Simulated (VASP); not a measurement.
# Li (Im-3m) in VASP: a series of runs, part 2 of 2

VASP 6.6.1.

**3. Single point, PBEsol**

This run uses another cell than the first one, of 17.75 Å³/atom, 0.880 times its volume.

Contents of INCAR:

```
  PREC = Accurate
  ENCUT = 520
  EDIFF = 1E-6
  ISMEAR = -1
  SIGMA = 0.1
  LREAL = False
  LASPH = True
  NELM = 60
  ALGO = Normal
  ISIF = 2
  LWAVE = False
  LCHARG = False
  GGA = PS
  NBANDS = 8
```

Contents of KPOINTS:

```
Automatic mesh
0
Gamma
  21 21 21
```

Contents of POSCAR:

```
Li
1.0
   -1.6433233073      1.6433233073      1.6433233073
    1.6433233073     -1.6433233073      1.6433233073
    1.6433233073      1.6433233073     -1.6433233073
Li
1
Direct
    0.0000000000      0.0000000000      0.0000000000
```

Potentials or basis: VASP PAW PBE potentials, release 64 (Li_sv).

On the command line:

```sh
cat potpaw_PBE.64/Li_sv/POTCAR > POTCAR
mpirun -np 1 vasp_std > vasp.out
```

OUTCAR:

```text
PREC = Accurate
   ENCUT = 520
   EDIFF = 1E-6
   ISMEAR = -1
   LREAL = False
   LASPH = True
   NELM = 60
   ISIF = 2
   GGA = PS

 ion  position               nearest neighbor table
   1  0.000  0.000  0.000-

  LATTYP: Found a body centered cubic cell.
 ALAT       =     3.2866466146

  Lattice vectors:

 A1 = (  -1.6433233073,   1.6433233073,   1.6433233073)
 A2 = (   1.6433233073,  -1.6433233073,   1.6433233073)
 A3 = (   1.6433233073,   1.6433233073,  -1.6433233073)

Analysis of symmetry for initial positions (statically):
=====================================================================
 Subroutine PRICEL returns:
 Original cell was already a primitive cell.

 Routine SETGRP: Setting up the symmetry group for a
 body centered cubic supercell.

 Subroutine GETGRP returns: Found 48 space group operations
 (whereof 48 operations were pure point group operations)
 out of a pool of 48 trial point group operations.

The static configuration has the point symmetry O_h .

Analysis of symmetry for dynamics (positions and initial velocities):
=====================================================================
 Subroutine PRICEL returns:
 Original cell was already a primitive cell.

 Routine SETGRP: Setting up the symmetry group for a
 body centered cubic supercell.

 Subroutine GETGRP returns: Found 48 space group operations
 (whereof 48 operations were pure point group operations)
 out of a pool of 48 trial point group operations.

The dynamic configuration has the point symmetry O_h .

 Subroutine INISYM returns: Found 48 space group operations
 (whereof 48 operations are pure point group operations),
 and found     1 'primitive' translations

----------------------------------------------------------------------------------------

                                     Primitive cell

  volume of cell :      17.7513

  direct lattice vectors                    reciprocal lattice vectors
    -1.643323307  1.643323307  1.643323307     0.000000000  0.304261491  0.304261491
     1.643323307 -1.643323307  1.643323307     0.304261491  0.000000000  0.304261491
     1.643323307  1.643323307 -1.643323307     0.304261491  0.304261491  0.000000000

  length of vectors
     2.846319462  2.846319462  2.846319462     0.430290727  0.430290727  0.430290727

  position of ions in fractional coordinates (direct lattice)
     0.000000000  0.000000000  0.000000000

  ion indices of the primitive-cell ions
   primitive index   ion index
                 1           1

----------------------------------------------------------------------------------------

 KPOINTS: Automatic mesh

Automatic generation of k-mesh.
 Grid dimensions read from file:
 generate k-points for:   21   21   21

 Generating k-lattice:

  Cartesian coordinates                     Fractional coordinates (reciprocal lattice)
     0.000000000  0.014488642  0.014488642     0.047619048  0.000000000  0.000000000
     0.014488642  0.000000000  0.014488642     0.000000000  0.047619048  0.000000000
     0.014488642  0.014488642  0.000000000     0.000000000  0.000000000  0.047619048

  Length of vectors
     0.020490035  0.020490035  0.020490035

  Shift w.r.t. Gamma in fractional coordinates (k-lattice)
     0.000000000  0.000000000  0.000000000

 Subroutine IBZKPT returns following result:
 ===========================================

 Found    286 irreducible k-points:

 Following reciprocal coordinates:
            Coordinates               Weight
  0.000000  0.000000  0.000000      1.000000
  0.047619  0.000000  0.000000     12.000000
  0.095238  0.000000  0.000000     12.000000
  0.142857  0.000000  0.000000     12.000000
  0.190476  0.000000  0.000000     12.000000
  0.238095  0.000000  0.000000     12.000000
[... 16 lines left out ...]
  0.142857  0.095238 -0.000000     48.000000
  0.190476  0.095238  0.000000     48.000000
 [... further k-points ...]
   k-points           NKPTS =    286   k-points in BZ     NKDIM =    286   number of bands    NBANDS=      8
   number of dos      NEDOS =    301   number of ions     NIONS =      1
   total plane-waves  NPLWV =  13824
   dimension x,y,z NGX =    24 NGY =   24 NGZ =   24
   dimension x,y,z NGXF=    48 NGYF=   48 NGZF=   48
   ions per type =               1
   NGX,Y,Z   is equivalent  to a cutoff of  14.02, 14.02, 14.02 a.u.
   NGXF,Y,Z  is equivalent  to a cutoff of  28.04, 28.04, 28.04 a.u.
 SYSTEM =  unknown system
   PREC   = accura    normal or accurate (medium, high low for compatibility)
   ISTART =      0    job   : 0-new  1-cont  2-samecut
   ICHARG =      2    charge: 1-file 2-atom 10-const
   ISPIN  =      1    spin polarized calculation?
   LNONCOLLINEAR =      F non collinear calculations
   LSORBIT =      F    spin-orbit coupling
   LASPH  =      T    aspherical Exc in radial PAW
   ENCUT  =  520.0 eV  38.22 Ry    6.18 a.u.   5.29  5.29  5.29*2*pi/ulx,y,z
   NELM   =     60;   NELMIN=  2; NELMDL= -5     # of ELM steps
   EDIFF  = 0.1E-05   stopping-criterion for ELM
   LREAL  =      F    real-space projection
   EDIFFG = 0.1E-04   stopping-criterion for IOM
   NSW    =      0    number of steps for IOM
   IBRION =     -1    ionic relax: 0-MD 1-quasi-New 2-CG
   NFREE  =      0    steps in history (QN), initial steepest desc. (CG)
   ISIF   =      2    stress and relaxation
   ISYM   =      2    0-nonsym 1-usesym 2-fastsym
   POTIM  = 0.5000    time-step for ionic-motion
   TEBEG  =    0.0;   TEEND  =   0.0 temperature during run
   PSTRESS=    0.0 pullay stress
   NELECT =       3.0000    total number of electrons
   NUPDOWN=      -1.0000    fix difference up-down
   EMIN   =  10.00;   EMAX   =-10.00  energy-range for DOS
   EFERMI =   0.00;   METHOD = LEGACY
   ISMEAR =    -1;   SIGMA  =   0.10  broadening in eV -4-tet -1-fermi 0-gaus
   EFERMI_NEDOS =   21; number of points for ismear=-14 and -15
   IALGO  =     38    algorithm
   IMIX   =      4    mixing-type and parameters
     AMIX     =   0.40;   BMIX     =  1.00
     AMIX_MAG =   1.60;   BMIX_MAG =  1.00
  volume/ion in A,a.u.               =      17.75       119.79
  Fermi-wavevector in a.u.,A,eV,Ry     =   0.905119  1.710426 11.146437  0.819240
  Thomas-Fermi vector in A             =   2.028648
   LORBIT       =      0    0 simple, 1 ext, 2 COOP (PROOUT), +10 PAW based schemes
   GGA     = PS    functional components
   LHFCALC =     F    Hartree Fock is set to
   AEXX    =    0.0000 exact exchange contribution
   IVDW    =     0    specifies the selected vdW correction
   LEPSILON=     F    determine dielectric tensor
   LRPA    =     F    only Hartree local field effects (RPA)
 non-spin polarized calculation
  energy-cutoff  :      520.00
  volume of cell :       17.75
 maximum number of plane-waves:       489
 NGX is ok and might be reduce to    24
   NGX = 11   NGY = 11   NGZ = 11

 number of electron       2.9999995 magnetization

 Free energy of the ion-electron system (eV)
  ---------------------------------------------------
  ext. energy  EPLUGINS =         0.00000000
  ---------------------------------------------------
  free energy    TOTEN  =        -1.95667714 eV

  energy without entropy =       -1.94102876  energy(sigma->0) =       -1.94885295

 E-fermi :   1.0290     XC(G=0):  -7.3498

 val. band max:        1.0161153945   @ k =   0.2381   0.1905   0.0952
 cond. band min:       1.0419703122   @ k =  -0.3810   0.4762   0.0476
 fundamental gap:      0.0258549177
 Fermi energy:         1.0290000209

 k-point     1 :       0.0000    0.0000    0.0000
  band No.  band energies     occupation
      1     -44.6784      2.00000
      2      -2.7030      2.00000
      3      17.0733      0.00000
      4      17.0733      0.00000
      5      17.0733      0.00000
      6      22.1067      0.00000
      7      22.1067      0.00000
      8      22.1067      0.00000
[... 243 lines left out ...]
 k-point    24 :       0.1905    0.0952    0.0000
  band No.  band energies     occupation
      1     -44.6612      2.00000
      2      -1.4475      2.00000
      3      10.9756      0.00000
      4      13.0490      0.00000
      5      14.5678      0.00000
      6      19.1313      0.00000
      7      19.3865      0.00000
      8      22.5058      0.00000

 [... further k-points ...]

------------------------ aborting loop because EDIFF is reached ----------------------------------------

  FORCE on cell =-STRESS in cart. coord.  units (eV):
  Direction    XX          YY          ZZ          XY          YZ          ZX
  --------------------------------------------------------------------------------------
  -------------------------------------------------------------------------------------
  Total        0.2348492      0.2348492      0.2348492      0.0000000      0.0000000     -0.0000000
  in kB       21.1968174     21.1968174     21.1968174      0.0000000      0.0000000     -0.0000000
  external PRESSURE =      21.1968174 kB  Pullay stress =       0.0000000 kB

 VOLUME and BASIS-vectors are now :
 -----------------------------------------------------------------------------
  energy-cutoff  :      520.00
  volume of cell :       17.75
      direct lattice vectors                 reciprocal lattice vectors
    -1.643323307  1.643323307  1.643323307     0.000000000  0.304261491  0.304261491
     1.643323307 -1.643323307  1.643323307     0.304261491  0.000000000  0.304261491
     1.643323307  1.643323307 -1.643323307     0.304261491  0.304261491  0.000000000

 POSITION                                       TOTAL-FORCE (eV/Angst)
 -----------------------------------------------------------------------------------
      0.00000      0.00000      0.00000        -0.000000      0.000000     -0.000000
 -----------------------------------------------------------------------------------
    total drift:                               -0.000000     -0.000000      0.000000

  FREE ENERGIE OF THE ION-ELECTRON SYSTEM (eV)
  ---------------------------------------------------
  free  energy   TOTEN  =        -1.9566771405 eV

  energy  without entropy=       -1.9410287564  energy(sigma->0) =       -1.94885295
```

stdout:

```text
POSCAR found type information on POSCAR Li
 POSCAR found :  1 types and       1 ions
 scaLAPACK will be used
 -----------------------------------------------------------------------------
|                                                                             |
|                                                                             |
|     You enforced a specific xc type in the INCAR file but a different       |
|     I HOPE YOU KNOW WHAT YOU ARE DOING!                                     |
|                                                                             |
 -----------------------------------------------------------------------------

 LDA part: xc-table for (Slater+PW92), standard interpolation
 POSCAR, INCAR and KPOINTS ok, starting setup
 FFT: planning ... GRIDC
 FFT: planning ... GRID_SOFT
 FFT: planning ... GRID
 WAVECAR not read
 entering main loop
```

It took 25 s on 1 thread of AMD EPYC 7R13 (Zen 3), shared host; peak memory 0.12 GiB.

What came out:

```
Free energy            : -1.9567 eV
Band gap on the k mesh : none (metal or under the smearing width)
```

Caveat: the cutoff is under 1.25 times the usual one of these potentials, so pressure, stress and relaxed cells hold a basis-set (Pulay) error; the PAW data sets were made with another functional, which shifts forces and pressure a little.

**4. Single point, PBEsol**

This run uses another cell than the first one, of 18.56 Å³/atom, 0.920 times its volume.

Contents of INCAR:

```
SYSTEM = Li
ALGO     = Normal         ! electronic algorithm
EDIFF    = 1E-6           ! SCF threshold, eV
ENCUT    = 520            ! plane-wave cutoff, eV
GGA      = PS             ! functional
ISIF     = 2              ! what is computed and relaxed
ISMEAR   = -1             ! smearing method
LASPH    = .True.         ! aspherical terms in the spheres
LCHARG   = .False.        ! write CHGCAR
LREAL    = .False.        ! projectors in reciprocal space
LWAVE    = .False.        ! write WAVECAR
NBANDS   = 8              ! bands
NELM     = 100            ! most SCF steps
PREC     = Accurate       ! precision mode
SIGMA    = 0.1            ! smearing width, eV
```

Contents of KPOINTS:

```
k-points
0
Gamma
  21 21 21
  0 0 0
```

Contents of POSCAR:

```
Li
1.0
   -1.6678541375      1.6678541375      1.6678541375
    1.6678541375     -1.6678541375      1.6678541375
    1.6678541375      1.6678541375     -1.6678541375
Li
1
Direct
    0.0000000000      0.0000000000      0.0000000000
```

On the command line:

```sh
cat potpaw_PBE.64/Li_sv/POTCAR > POTCAR
mpirun -np 1 vasp_std > vasp.out
```

It took 27 s on 1 thread of AMD EPYC 7R13 (Zen 3), shared host; peak memory 0.12 GiB.

It converged, with:

| Property | Result |
| --- | --- |
| Free energy | -1.9661 eV |
| Band gap on the k mesh | none (metal or under the smearing width) |

Levels at points of the mesh, in eV from the Fermi level:
| k point | band 1 | band 2 | band 3 | band 4 | band 5 |
| --- | --- | --- | --- | --- | --- |
| (0.00, 0.00, 0.00) | -45.78 | -3.68 | 15.55 | 15.55 | 15.55 |

Caveat: the cutoff is under 1.25 times the usual one of these potentials, so pressure, stress and relaxed cells hold a basis-set (Pulay) error; the PAW data sets were made with another functional, which shifts forces and pressure a little.

**5. Overview**

```csv
cell,k mesh,gap on the mesh (eV)
"Im-3m, 20.17 Å³/atom",13 × 13 × 13,none
"Im-3m, 17.75 Å³/atom",21 × 21 × 21,none
"Im-3m, 18.56 Å³/atom",21 × 21 × 21,none
```

Alike in all rows: task single point; level PBEsol; potentials or basis VASP PAW PBE potentials, release 64 (Li_sv); no spin polarisation; cutoff (eV) 520; smearing fermi-dirac 0.1 eV.

Every run on the cell as given and a fine mesh finds a metal.

Caveats: the cutoff is under 1.25 times the usual one of these potentials, so pressure, stress and relaxed cells hold a basis-set (Pulay) error; the PAW data sets were made with another functional, which shifts forces and pressure a little.

Total energies depend on the potentials used, so only differences within one code and one set of settings carry meaning.
